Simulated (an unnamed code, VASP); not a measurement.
# PdS in two plane-wave programs, part 2 of 2

One calculation is typed for both programs; each brings its own data sets. How far apart do they land? The cell is taken from a series of runs on this material, whose earlier steps may have relaxed, scaled, displaced or heated it; both programs get it as it stands.

VASP 6.6.1 and the unnamed code.

So far: The structure; VASP: single point, PBE.

## (3) the unnamed code: single point, PBE

Level of this step: the unnamed code beside VASP: Kohn-Sham DFT, plane waves, PBE (unnamed code).

Unnamed-code runs on PAW files that the input asks for by source.

The same cell, functional, mesh and smearing now go to the unnamed code, which takes its cutoff from its data sets.

The input, input.yaml:

```yaml
crystal:
  lattice:
    - [6.4287, 0.0, 0.0]
    - [0.0, 6.4287, 0.0]
    - [0.0, 0.0, 6.6082]
  atoms:
    - { symbol: Pd, position: [0.475, 0.25, 0.0] }
    - { symbol: Pd, position: [0.75, 0.475, 0.5] }
    - { symbol: Pd, position: [0.525, 0.75, 0.0] }
    - { symbol: Pd, position: [0.25, 0.525, 0.5] }
    - { symbol: Pd, position: [0.0, 0.0, 0.25] }
    - { symbol: Pd, position: [0.0, 0.0, 0.75] }
    - { symbol: Pd, position: [0.0, 0.5, 0.0] }
    - { symbol: Pd, position: [0.5, 0.0, 0.5] }
    - { symbol: S, position: [0.2, 0.32, 0.22] }
    - { symbol: S, position: [0.68, 0.2, 0.72] }
    - { symbol: S, position: [0.8, 0.68, 0.22] }
    - { symbol: S, position: [0.32, 0.8, 0.72] }
    - { symbol: S, position: [0.8, 0.68, 0.78] }
    - { symbol: S, position: [0.32, 0.8, 0.28] }
    - { symbol: S, position: [0.2, 0.32, 0.78] }
    - { symbol: S, position: [0.68, 0.2, 0.28] }
kpoints:
  mp_grid: { grid: [2, 2, 2] }
scf:
  occupations: { method: fermi_dirac, width: 0.02 }
  n_extra_bands: 12
hamiltonian:
  xc: pbe
  pseudopotentials: { kind: paw, source: dft }
output:
  forces: true
  core_levels: { shells: { Pd: ["3d"], S: ["2p"] }, add_spin: false }
```

The run is started by

```sh
$ dft run input.yaml --threads 4 --pin off --max-ram 10240MiB --backend cpu --events-out ev --progress --plain --runs-dir out
```

Numbers of over 12 decimals in the logs are rounded to 6 here.

What it wrote:

```text
scf.n_extra_bands = 12 over 96 filled bands (N_el = 192.0): the run solves 108 bands
Engine: dft, x86_64-unknown-linux-gnu
Pseudopotentials: kind: paw
Pseudopotential: Pd, paw, valence charge 18, recommended cutoff 600 eV (normal), Pd.paw
Pseudopotential: S, paw, valence charge 6, recommended cutoff 510 eV (normal), S.paw
Functional definition: PBE
  parameter kappa = 0.804
  parameter beta = 0.066725
  exchange = pbe_x(kappa = kappa, mu = beta*pi^2/3)
  correlation = pbe_c(beta = beta)
Crystal: 16 atoms, lattice volume = 273.105 Å³
Basis set: ecut = 600 eV, 9135 PW (Γ), exchange–correlation on 120×120×120 points (8 copies of the dense FFT grid, shifted against one another)
Bands: 108, of which v1, the nominal top of the filled ones, is band 96 counted from 1 (95 counted from 0)
Symmetry: 8 space group operations
Space group: P42/m (ITA 84), of the structure as read, at distance tolerance 6.5e-5 Å
k-points: 6 of 8
Non-local potential: Pd, projectors of the file, l = 0: 3, l = 1: 3, l = 2: 2, l = 3: 2
Non-local potential: S, projectors of the file, l = 0: 2, l = 1: 2, l = 2: 2
PAW form: soft (Blöchl's): semilocal exchange-correlation on the pseudo side does not see the compensation charge
PAW one-centre angular grid: Pd, 590 points (default); XC on 119 of its mesh's 427 points in the sphere
PAW one-centre angular grid: S, 110 points (default); XC on 64 Gauss nodes
Initial density: superposition of atomic densities (chi_scale 0.1, normalization cell, long waves kept (reshape's long-wave potential 0.01 eV rms))
Initial wavefunctions: pseudopotential atomic-orbital guess
Functional: x = pbe(κ = 0.804, μ = 0.219515), c = pbe(β = 0.066725)
SCF iter   1: F=—  HF=-63027.256522 eV  |F-HF|=—  |Δ(HF+E_count)|=         —  Δρ=1.39e-1  dr2=5.96e1  ethr=3.10e-3  ⟨swp⟩=6.5  Hψ=2651  notcnv=0  defer=2
preconditioner: auto → Resta (q_TF=auto, 2.573 Å⁻¹)  ε∞=14.1  [insulator: Δε(μ)=0.233 eV  Ē_g=7.016 eV  σ=0.020 eV  W_gap=0.99  n_scr=80 (ndim 8)  ℏωp=25.4 eV  f_vac=0.004  D(μ)=0.11/eV (n_scr^D=0)  ε∞_Penn≈14.1]
SCF iter   2: F=—  HF=-63016.209704 eV  |F-HF|=—  |Δ(HF+E_count)|=    1.10e1  Δρ=5.00e-2  dr2=6.51e0  ethr=3.10e-3  ⟨swp⟩=3.0  Hψ=1395  notcnv=0  defer=22
SCF iter   3: F=—  HF=-63014.944943 eV  |F-HF|=—  |Δ(HF+E_count)|=    1.26e0  Δρ=1.45e-2  dr2=2.85e-1  ethr=3.10e-3  ⟨swp⟩=2.3  Hψ=1052  notcnv=0  defer=25
SCF iter   4: F=—  HF=-63014.906625 eV  |F-HF|=—  |Δ(HF+E_count)|=   3.83e-2  Δρ=2.00e-3  dr2=1.12e-2  ethr=1.49e-4  ⟨swp⟩=2.7  Hψ=1087  notcnv=0  defer=25
SCF iter   5: F=—  HF=-63014.907519 eV  |F-HF|=—  |Δ(HF+E_count)|=   8.95e-4  Δρ=6.77e-4  dr2=1.65e-3  ethr=5.83e-6  ⟨swp⟩=2.0  Hψ=1036  notcnv=0  defer=25
SCF iter   6: F=—  HF=-63014.907824 eV  |F-HF|=—  |Δ(HF+E_count)|=   3.04e-4  Δρ=2.00e-4  dr2=1.55e-4  ethr=8.60e-7  ⟨swp⟩=2.0  Hψ=938  notcnv=0  defer=25
SCF iter   7: F=—  HF=-63014.907863 eV  |F-HF|=—  |Δ(HF+E_count)|=   3.90e-5  Δρ=6.47e-5  dr2=1.17e-5  ethr=8.09e-8  ⟨swp⟩=2.0  Hψ=1007  notcnv=0  defer=25
SCF iter   8: F=—  HF=-63014.908887 eV  |F-HF|=—  |Δ(HF+E_count)|=   1.02e-3  Δρ=1.94e-5  dr2=1.21e-6  ethr=6.11e-9  ⟨swp⟩=2.0  Hψ=958  notcnv=0  defer=25
SCF iter   9: F=-63014.908887 eV  HF=-63014.908887 eV  |F-HF|=9.51e-9  |Δ(HF+E_count)|=   3.78e-7  Δρ=5.14e-6  dr2=6.68e-8  ethr=5.21e-11  ⟨swp⟩=11.3  Hψ=3376  notcnv=0
SCF 1 converged in 9 iterations: F = -63014.908887 eV  dr2 = 6.68e-8
  greatest PAW one-centre occupation: 0.995 electrons in one spin orbital (limit 2), on the Pd atom at site 6 (counted from 0), in its partial waves of l = 0
── core hole 1/4: 3d of Pd 0 ──
── 3d of Pd 0: 335.979 eV over the cell without the hole, in 11 iterations ──
── core hole 2/4: 3d of Pd 4 ──
── 3d of Pd 4: 335.529 eV over the cell without the hole, in 10 iterations ──
── core hole 3/4: 3d of Pd 6 ──
── 3d of Pd 6: 336.151 eV over the cell without the hole, in 10 iterations ──
── core hole 4/4: 2p of S 8 ──
── 2p of S 8: 161.849 eV over the cell without the hole, in 10 iterations ──
SCF converged after 9 iterations
Free energy (F): -63014.908887 eV
Harris-Foulkes:  -63014.908887 eV  (|F-HF|=9.51e-9)
Internal energy: -63014.906274 eV  (E = F + TS)
E sigma→0 (E₀):  -63014.907581 eV
Entropy (-TS):   -0.002613 eV (-0.163 meV/atom)
Fermi energy:    11.903087 eV
--- Per-component energies (eV) ---
  E_band       = -2034.870484
  E_kinetic    = 6996.523775
  E_local      = -30465.501272  (includes V_loc(G=0)·N_el)
  E_nonlocal   = 9685.673009
  E_hartree    = 9317.356089
  E_xc         = -2543.592054
  E_vxc        = -3011.438753  (∫ρ·V_xc dr)
  E_paw        = -35309.114081  (= ΣΔE_a)
  E_vpaw       = -3874.813741  (= ΣTr[D̂ρ^β])
  E_aug_tail   = 0.000069  (compensation charges beyond the density's cutoff)
  E_ewald      = -20696.251810
  E_smearing   = -0.002613  (= −TS)
  E_closure    = -0.000000  (closes the sum)
  Σ components = -63014.908887   (vs F -63014.908887, Δ=0.00e0)
--- Forces (eV/Å), atoms counted from 1 ---
  atom   1  Pd    -0.42419579     0.57432289     0.00000000
  atom   2  Pd    -0.57432289    -0.42419579     0.00000000
  atom   3  Pd     0.42419579    -0.57432289     0.00000000
  atom   4  Pd     0.57432289     0.42419579     0.00000000
  atom   5  Pd     0.00000000     0.00000000     0.00000000
  atom   6  Pd     0.00000000     0.00000000     0.00000000
  atom   7  Pd     0.00000000    -0.00000000     0.00000000
  atom   8  Pd     0.00000000    -0.00000000     0.00000000
  atom   9  S     -0.46198290    -1.41151227     0.70330520
  atom  10  S      1.41151227    -0.46198290     0.70330520
  atom  11  S      0.46198290     1.41151227     0.70330520
  atom  12  S     -1.41151227     0.46198290     0.70330520
  atom  13  S      0.46198290     1.41151227    -0.70330520
  atom  14  S     -1.41151227     0.46198290    -0.70330520
  atom  15  S     -0.46198290    -1.41151227    -0.70330520
  atom  16  S      1.41151227    -0.46198290    -0.70330520
  max |Σ_I F_I| component: 4.44e-16 eV/Å
--- Band table (eV; the first three rows and the last of 6) ---
  k-point 0: bands = [... 92 lower, 11.3214, 11.5692, 11.5692, 11.7295, 11.9567, 13.8438, 13.9911, 14.1464, ... 8 higher]
  k-point 1: bands = [... 92 lower, 11.3035, 11.3035, 11.8349, 11.8349, 12.8644, 12.8644, 13.5731, 13.5731, ... 8 higher]
  k-point 2: bands = [... 92 lower, 11.2295, 11.5806, 11.5919, 11.6561, 13.0571, 13.0904, 13.3265, 13.5533, ... 8 higher]
  k-point 5: bands = [... 92 lower, 11.1385, 11.1385, 11.4182, 11.4182, 12.3221, 12.3221, 12.7107, 12.7107, ... 8 higher]
--- Core levels from the conduction bottom, as differences alone (the band table does not tell whether the crystal has a gap; a hole's nearest image at 6.4 Å) ---
  the holes have no spin, as output.core_levels.add_spin types it
  atom         alike  shell      binding/eV   shift/eV difference/eV images/eV   SCF
  Pd 0             4     3d               –     +0.000       335.979         –    11
  Pd 4             2     3d               –     -0.450       335.529         –    10
  Pd 6             2     3d               –     +0.172       336.151         –    10
  S 8              8     2p               –     +0.000       161.849         –    10
  the dataset of Pd with a 3d hole: scattering error 0.005 eV; free atom: Dirac core, large and small components
  the two lines of Pd's 3d: 3d3/2 +3.207 eV and 3d5/2 -2.138 eV off its levels, 2 : 3 in strength
  the dataset of S with a 2p hole: scattering error 0.001 eV (0.001 eV in the local channel); free atom: scalar-relativistic, large components (the file's core density is near none of the free atoms compared)
  the two lines of S's 2p: 2p1/2 +0.804 eV and 2p3/2 -0.402 eV off its levels, 1 : 2 in strength
```

Elapsed: 71 s, on 4 threads of Intel Xeon at 2.50GHz (Skylake/Cascade Lake), shared host; peak memory 1.5 GiB.

In the SCF lines HF is the Harris–Foulkes energy and dr2 the Hartree energy of the density residual, in eV; the loop may stop once dr2 is under the threshold and the program's other checks hold. Hψ counts applications of the Hamiltonian.

## (4) Differences

Known differences besides the potentials themselves: the data sets hold 192 valence electrons in the unnamed code (on PAW files that the input asks for by source) and 128 in VASP; the cutoff is 600 eV in the unnamed code and 520 eV in VASP. Total energies have different zeros and are not compared.

The two programs side by side:

| quantity | unnamed code | VASP | difference |
| --- | --- | --- | --- |
| gap on the k mesh (eV) | 0.122 | 0.101 | +0.021 |

Forces on 7 of the 16 atoms, those with the largest forces and the largest differences (eV/Å; atoms numbered as in POSCAR):

| atom | unnamed code x, y, z | VASP x, y, z |
| --- | --- | --- |
| S9 | -0.462, -1.412, 0.703 | -0.462, -1.401, 0.689 |
| S10 | 1.412, -0.462, 0.703 | 1.401, -0.462, 0.689 |
| S11 | 0.462, 1.412, 0.703 | 0.462, 1.401, 0.689 |
| S13 | 0.462, 1.412, -0.703 | 0.462, 1.401, -0.689 |
| S14 | -1.412, 0.462, -0.703 | -1.401, 0.462, -0.689 |
| S15 | -0.462, -1.412, -0.703 | -0.462, -1.401, -0.689 |
| S16 | 1.412, -0.462, -0.703 | 1.401, -0.462, -0.689 |

The forces differ by 7.6 meV/Å r.m.s., which is 1.1 % of the r.m.s. force of 0.696 eV/Å (both taken over all components). A gap on the mesh is an upper bound, since the band edges may lie between its points.

## (5) Results

```yaml
r_m_s_force_difference_single_point_pbe: 1.1 % of the r.m.s. force
```

**Reading.** The r.m.s. force difference is 1.1 % of the r.m.s. force (single point, PBE), within the 3 % picked in this series as the mark of a large difference. The data sets hold unlike numbers of valence electrons (192 in the unnamed code and 128 in VASP), so part of the differences may come from the potentials. Such differences can come from data sets, numerical settings and the points named under the comparisons, not from the functional's error against experiment.

[Lines on the potential files, build, host, timing and source positions are cut from VASP's logs without a mark.]

[Logs are printed without paths, hosts, clocks, repeated set-up lines and the standing remarks that a program may print on its own settings, such as how far it seeks lower states.]

[Hosts, paths, dates, database ids (printed as entryN), source tags and the programs' standing remarks are cut or masked in the printed files.]

[VASP runs that did not converge can be left out without a line of their own.]
